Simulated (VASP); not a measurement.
# CdF2 (Fm-3m) in VASP: further runs

Runs on CdF2. Level: BLYP+D3(BJ). Tasks: single point, relaxation of cell and atoms.

Everything below comes from runs of VASP 6.6.1. Logs are shortened: lines on timing, memory, paths and dates and some standing lists are left out, and cuts for length are marked.

**1. The structure**

The structure is cubic, space group Fm-3m (No. 225). Conventional cell: a = 5.457 Å, b = 5.457 Å, c = 5.457 Å, α = 90.00°, β = 90.00°, γ = 90.00°. Cd (site symmetry m-3m) has 8 F at 2.36 Å as nearest neighbours. F (site symmetry -43m) is surrounded by 4 Cd at 2.36 Å.

**2. Single point, BLYP+D3(BJ)**

File INCAR:

```
PREC = Accurate
ENCUT = 520
EDIFF = 1E-7
ISMEAR = 0
SIGMA = 0.02
LREAL = False
LASPH = True
NELM = 60
ALGO = Normal
ISIF = 2
LWAVE = False
LCHARG = False
GGA = B5
ALDAX = 1.0
AGGAX = 1.0
AGGAC = 1.0
ALDAC = 0.0
IVDW = 12
VDW_S6 = 1.0
VDW_S8 = 2.6996
VDW_A1 = 0.4298
VDW_A2 = 4.2359
NBANDS = 20
```

File KPOINTS:

```
regular mesh
0
Gamma
  6 6 6
```

File POSCAR:

```
CdF2
1.0
    0.0000000000      2.7283380298      2.7283380298
    2.7283380298      0.0000000000      2.7283380298
    2.7283380298      2.7283380298      0.0000000000
Cd F
1 2
Direct
    0.0000000000      0.0000000000      0.0000000000
    0.2500000000      0.2500000000      0.2500000000
    0.7500000000      0.7500000000      0.7500000000
```

Potentials or basis: VASP PAW PBE potentials, release 64 (Cd, F).

Command:

```bash
$ cat potpaw_PBE.64/Cd/POTCAR potpaw_PBE.64/F/POTCAR > POTCAR
$ mpirun -np 1 vasp_std > vasp.out
```

OUTCAR:

```text
PREC = Accurate
   ENCUT = 520
   EDIFF = 1E-7
   ISMEAR = 0
   LREAL = False
   LASPH = True
   NELM = 60
   ISIF = 2
   GGA = B5
   IVDW = 12
 IVDW          = 12

 ion  position               nearest neighbor table
   1  0.000  0.000  0.000-   2 2.36   3 2.36   3 2.36   3 2.36   3 2.36   2 2.36   2 2.36   2 2.36

   2  0.250  0.250  0.250-   1 2.36   1 2.36   1 2.36   1 2.36
   3  0.750  0.750  0.750-   1 2.36   1 2.36   1 2.36   1 2.36

  LATTYP: Found a face centered cubic cell.
 ALAT       =     5.4566760596

  Lattice vectors:

 A1 = (   0.0000000000,   2.7283380298,   2.7283380298)
 A2 = (   2.7283380298,   0.0000000000,   2.7283380298)
 A3 = (   2.7283380298,   2.7283380298,   0.0000000000)

Analysis of symmetry for initial positions (statically):
=====================================================================
 Subroutine PRICEL returns:
 Original cell was already a primitive cell.

 Routine SETGRP: Setting up the symmetry group for a
 face centered cubic supercell.

 Subroutine GETGRP returns: Found 48 space group operations
 (whereof 48 operations were pure point group operations)
 out of a pool of 48 trial point group operations.

The static configuration has the point symmetry O_h .

Analysis of symmetry for dynamics (positions and initial velocities):
=====================================================================
 Subroutine PRICEL returns:
 Original cell was already a primitive cell.

 Routine SETGRP: Setting up the symmetry group for a
 face centered cubic supercell.

 Subroutine GETGRP returns: Found 48 space group operations
 (whereof 48 operations were pure point group operations)
 out of a pool of 48 trial point group operations.

The dynamic configuration has the point symmetry O_h .

 Subroutine INISYM returns: Found 48 space group operations
 (whereof 48 operations are pure point group operations),
 and found     1 'primitive' translations

----------------------------------------------------------------------------------------

                                     Primitive cell

  volume of cell :      40.6186

  direct lattice vectors                    reciprocal lattice vectors
     0.000000000  2.728338030  2.728338030    -0.183261749  0.183261749  0.183261749
     2.728338030  0.000000000  2.728338030     0.183261749 -0.183261749  0.183261749
     2.728338030  2.728338030  0.000000000     0.183261749  0.183261749 -0.183261749

  length of vectors
     3.858452644  3.858452644  3.858452644     0.317418661  0.317418661  0.317418661

[... 74 lines left out ...]
   LREAL  =      F    real-space projection
   EDIFFG = 0.1E-05   stopping-criterion for IOM
   NSW    =      0    number of steps for IOM
   IBRION =     -1    ionic relax: 0-MD 1-quasi-New 2-CG
   NFREE  =      0    steps in history (QN), initial steepest desc. (CG)
   ISIF   =      2    stress and relaxation
   ISYM   =      2    0-nonsym 1-usesym 2-fastsym
   POTIM  = 0.5000    time-step for ionic-motion
   TEBEG  =    0.0;   TEEND  =   0.0 temperature during run
   PSTRESS=    0.0 pullay stress
   NELECT =      26.0000    total number of electrons
   NUPDOWN=      -1.0000    fix difference up-down
   EMIN   =  10.00;   EMAX   =-10.00  energy-range for DOS
   EFERMI =   0.00;   METHOD = LEGACY
   ISMEAR =     0;   SIGMA  =   0.02  broadening in eV -4-tet -1-fermi 0-gaus
   EFERMI_NEDOS =   21; number of points for ismear=-14 and -15
   IALGO  =     38    algorithm
   IMIX   =      4    mixing-type and parameters
     AMIX     =   0.40;   BMIX     =  1.00
     AMIX_MAG =   1.60;   BMIX_MAG =  1.00
  volume/ion in A,a.u.               =      13.54        91.37
  Fermi-wavevector in a.u.,A,eV,Ry     =   1.410883  2.666183 27.083646  1.990592
  Thomas-Fermi vector in A             =   2.532792
   LORBIT       =      0    0 simple, 1 ext, 2 COOP (PROOUT), +10 PAW based schemes
   GGA     = B5    functional components
   LHFCALC =     F    Hartree Fock is set to
   AEXX    =    0.0000 exact exchange contribution
   IVDW    =    12    specifies the selected vdW correction
   LEPSILON=     F    determine dielectric tensor
   LRPA    =     F    only Hartree local field effects (RPA)
 non-spin polarized calculation
 Gauss-broadening in eV      SIGMA  =   0.02
  energy-cutoff  :      520.00
  volume of cell :       40.62
 maximum number of plane-waves:      1113
 NGX is ok and might be reduce to    30
   NGX = 15   NGY = 15   NGZ = 15

 number of electron      25.9999989 magnetization

 Free energy of the ion-electron system (eV)
  ---------------------------------------------------
  ext. energy  EPLUGINS =         0.00000000
  ---------------------------------------------------
  free energy    TOTEN  =       -10.34054163 eV

  energy without entropy =      -10.34054163  energy(sigma->0) =      -10.34054163

 E-fermi :  -1.1990     XC(G=0):  -9.9124

 val. band max:       -1.3929125378   @ k =  -0.3333   0.5000   0.1667
 cond. band min:       1.6233499606   @ k =   0.0000   0.0000   0.0000
 fundamental gap:      3.0162624984
 Fermi energy:        -1.1990152738

 k-point     1 :       0.0000    0.0000    0.0000
  band No.  band energies     occupation
      1     -21.8474      2.00000
      2     -20.8404      2.00000
      3      -6.8490      2.00000
      4      -6.8490      2.00000
      5      -6.8490      2.00000
      6      -5.7926      2.00000
[... 357 lines left out ...]
     19      18.6455      0.00000
     20      19.1173      0.00000

------------------------ aborting loop because EDIFF is reached ----------------------------------------

 Edisp (eV)   -1.03732

 E8    (eV) :    -0.7127

  FORCE on cell =-STRESS in cart. coord.  units (eV):
  Direction    XX          YY          ZZ          XY          YZ          ZX
  --------------------------------------------------------------------------------------
  -------------------------------------------------------------------------------------
  Total       0.16521     0.16521     0.16521    -0.00000    -0.00000    -0.00000
  in kB       6.51677     6.51677     6.51677    -0.00000    -0.00000    -0.00000
  external pressure =        6.52 kB  Pullay stress =        0.00 kB

 VOLUME and BASIS-vectors are now :
 -----------------------------------------------------------------------------
  energy-cutoff  :      520.00
  volume of cell :       40.62
      direct lattice vectors                 reciprocal lattice vectors
     0.000000000  2.728338030  2.728338030    -0.183261749  0.183261749  0.183261749
     2.728338030  0.000000000  2.728338030     0.183261749 -0.183261749  0.183261749
     2.728338030  2.728338030  0.000000000     0.183261749  0.183261749 -0.183261749

 POSITION                                       TOTAL-FORCE (eV/Angst)
 -----------------------------------------------------------------------------------
      0.00000      0.00000      0.00000         0.000000      0.000000      0.000000
      1.36417      1.36417      1.36417         0.000000     -0.000000      0.000000
      4.09251      4.09251      4.09251        -0.000000     -0.000000     -0.000000
 -----------------------------------------------------------------------------------
    total drift:                                0.000000     -0.000000      0.000000

  FREE ENERGIE OF THE ION-ELECTRON SYSTEM (eV)
  ---------------------------------------------------
  free  energy   TOTEN  =       -11.3778582158 eV

  energy  without entropy=      -11.3778582158  energy(sigma->0) =      -11.37785822
```

It took 19 s on 1 thread of Intel Xeon 6975P-C (Granite Rapids), shared host; peak memory 0.17 GiB.

What came out:

```
Free energy                : -11.3779 eV
Pressure                   : 0.7 GPa
Band gap on the k mesh     : 3.02 eV, indirect (least direct gap 3.52 eV)
Dispersion energy per atom : -0.346 eV
```

Levels at points of the mesh, in eV from the valence-band top:
```
           k point  band 9  band 10  band 11  band 12  band 13  band 14  band 15  band 16  band 17  band 18
(0.00, 0.00, 0.00)   -0.86    -0.86    -0.51    -0.51    -0.51     3.02    12.56    12.56    12.56    17.44
(0.50, 0.00, 0.00)   -2.08    -1.67    -1.67    -0.39    -0.39     6.89     9.14    14.20    14.20    18.03
(0.50, 0.50, 0.00)   -2.72    -2.72    -0.42    -0.07    -0.07     7.68     9.55    12.00    13.99    13.99
```

Caveat: the PAW data sets were made with another functional, which shifts forces and pressure a little. A k mesh can miss the band edges.

**3. Relaxation of cell and atoms, BLYP+D3(BJ)**

This run uses another cell than the first one, of 13.03 Å³/atom, 0.963 times its volume.

INCAR: that of step 2 with these lines changed.

```diff
@@ -1,4 +1,4 @@
 PREC = Accurate
-ENCUT = 520
-EDIFF = 1E-7
+ENCUT = 600
+EDIFF = 1E-6
 ISMEAR = 0
@@ -9,3 +9,3 @@
 ALGO = Normal
-ISIF = 2
+ISIF = 3
 LWAVE = False
@@ -22,2 +22,4 @@
 VDW_A2 = 4.2359
-NBANDS = 20
+IBRION = 2
+NSW = 80
+EDIFFG = -0.005
```

KPOINTS is that of step 2.

File POSCAR:

```
CdF2
1.0
    0.0000000000      2.6940000000      2.6940000000
    2.6940000000      0.0000000000      2.6940000000
    2.6940000000      2.6940000000      0.0000000000
Cd F
1 2
Direct
    0.0000000000      0.0000000000      0.0000000000
    0.2500000000      0.2500000000      0.2500000000
    0.7500000000      0.7500000000      0.7500000000
```

Potentials or basis: VASP PAW PBE potentials, release 64 (Cd, F).

Command:

```bash
$ cat potpaw_PBE.64/Cd/POTCAR potpaw_PBE.64/F/POTCAR > POTCAR
$ mpirun -np 1 vasp_std > vasp.out
```

Wall time 37 s (1 thread of Intel Xeon 6975P-C (Granite Rapids), shared host); peak memory 0.18 GiB.

The run converged. Its results:

```yaml
Free_energy: -11.3771 eV
Relaxed_volume: 13.63 Å³/atom
Relaxed_cell: a = 3.867 Å, b = 3.867 Å, c = 3.867 Å, α = 60.00°, β = 60.00°, γ = 60.00°
Space_group_after_relaxing_to_0.05_Å: Fm-3m (No. 225)
Energy_gained_by_relaxing: 8.8 meV/atom
Ionic_steps: 3
Pressure_after_relaxing: 0.0 GPa
Band_gap_on_the_k_mesh: 2.99 eV, indirect (least direct gap 3.51 eV)
Dispersion_energy_per_atom: -0.344 eV
```

Step by step:
```
step  energy change (eV)  largest force (eV/Å)  pressure (GPa)  volume (Å³)
   1              0.0000                0.0000            4.91        39.10
   2             -0.0243                0.0000           -1.26        41.41
   3             -0.0263                0.0000            0.00        40.88
```

Final structure:
```
Cd F
1.0
     0.00000    2.73423    2.73423
     2.73423    0.00000    2.73423
     2.73423    2.73423    0.00000
Cd F
1 2
Direct
  0.00000 0.00000 0.00000
  0.25000 0.25000 0.25000
  0.75000 0.75000 0.75000
```

Levels at points of the mesh, in eV from the valence-band top:
| k point | band 9 | band 10 | band 11 | band 12 | band 13 | band 14 | band 15 | band 16 | band 17 |
| --- | --- | --- | --- | --- | --- | --- | --- | --- | --- |
| (0.00, 0.00, 0.00) | -0.85 | -0.85 | -0.51 | -0.51 | -0.51 | 2.99 | 12.53 | 12.53 | 12.53 |
| (0.50, 0.00, 0.00) | -2.05 | -1.65 | -1.65 | -0.39 | -0.39 | 6.84 | 9.11 | 14.15 | 14.15 |
| (0.50, 0.50, 0.00) | -2.69 | -2.69 | -0.41 | -0.07 | -0.07 | 7.63 | 9.52 | 11.99 | 13.93 |

Caveat: the PAW data sets were made with another functional, which shifts forces and pressure a little. Zero-point motion and thermal expansion aren't in these numbers.
